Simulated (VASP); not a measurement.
Set up this calculation in VASP 6.6.1, as the native input.

```
Task                   : single point
Functional             : PBE
Potentials or basis    : VASP PAW PBE potentials, release 64 (Y_sv, In_d)
Cutoff                 : 520 eV
k mesh                 : 6 × 6 × 1
Occupations            : fermi-dirac, width 0.05 eV
Spin                   : no spin polarisation
Dipole correction      : yes
Further INCAR settings : ALGO = Normal; EDIFF = 1e-07; NBANDS = 82
```

The structure of Y2In lies in POSCAR:

```
Y2In
1.0
    5.3700015509      0.0000000000      0.0000000000
   -2.6850007754      4.6505577615      0.0000000000
    0.0000000000      0.0000000000     26.8825000000
Y In
8 4
Direct
    0.6666666667      0.3333333334      0.2789919092
    0.0000000000      0.0000000000      0.3421370780
    0.3333333333      0.6666666666      0.4052822468
    0.0000000000      0.0000000000      0.4684274156
    0.6666666667      0.3333333334      0.5315725844
    0.0000000000      0.0000000000      0.5947177532
    0.3333333333      0.6666666666      0.6578629220
    0.0000000000      0.0000000000      0.7210080908
    0.3333333333      0.6666666666      0.2789919092
    0.6666666667      0.3333333334      0.4052822468
    0.3333333333      0.6666666666      0.5315725844
    0.6666666667      0.3333333334      0.6578629220
```

The cell isn't the ideal one: the (0 0 1) slab of Y2In, cut from the database cell, not relaxed.

These files were run (other wordings do the same):

INCAR

```
SYSTEM = Y2In
PREC     = Accurate       ! precision mode
ENCUT    = 520            ! plane-wave cutoff, eV
EDIFF    = 1E-7           ! SCF threshold, eV
ISMEAR   = -1             ! smearing method
SIGMA    = 0.05           ! smearing width, eV
LREAL    = .False.        ! projectors in reciprocal space
LASPH    = .True.         ! aspherical terms in the spheres
NELM     = 80             ! most SCF steps
ALGO     = Normal         ! electronic algorithm
ISIF     = 2              ! what is computed and relaxed
LWAVE    = .False.        ! write WAVECAR
LCHARG   = .True.         ! write CHGCAR
LDIPOL   = .True.       
IDIPOL   = 3            
DIPOL    = 0.5 0.5 0.489
GGA      = PE             ! functional
LELF     = .True.         ! ELF
LVHAR    = .True.       
LVACPOTAV= .True.       
NBANDS   = 82             ! bands
```

KPOINTS

```
regular mesh
0
Gamma
  6 6 1
  0 0 0
```

Potentials or basis: VASP PAW PBE potentials, release 64 (Y_sv, In_d).

The run is started by

```bash
$ cat potpaw_PBE.64/Y_sv/POTCAR potpaw_PBE.64/In_d/POTCAR > POTCAR
$ mpirun -np 1 vasp_std > vasp.out
```

Results of the run:

The largest force is 0.563 eV/Å and the band gap on the k mesh is none (metal or under the smearing width). The work function of the upper face is 2.73 eV and the work function of the lower face is 3.58 eV.

It took 58 min on 1 thread of Intel(R) Xeon(R) Platinum 8488C (Sapphire Rapids) (shared host), peak memory 0.82 GiB.
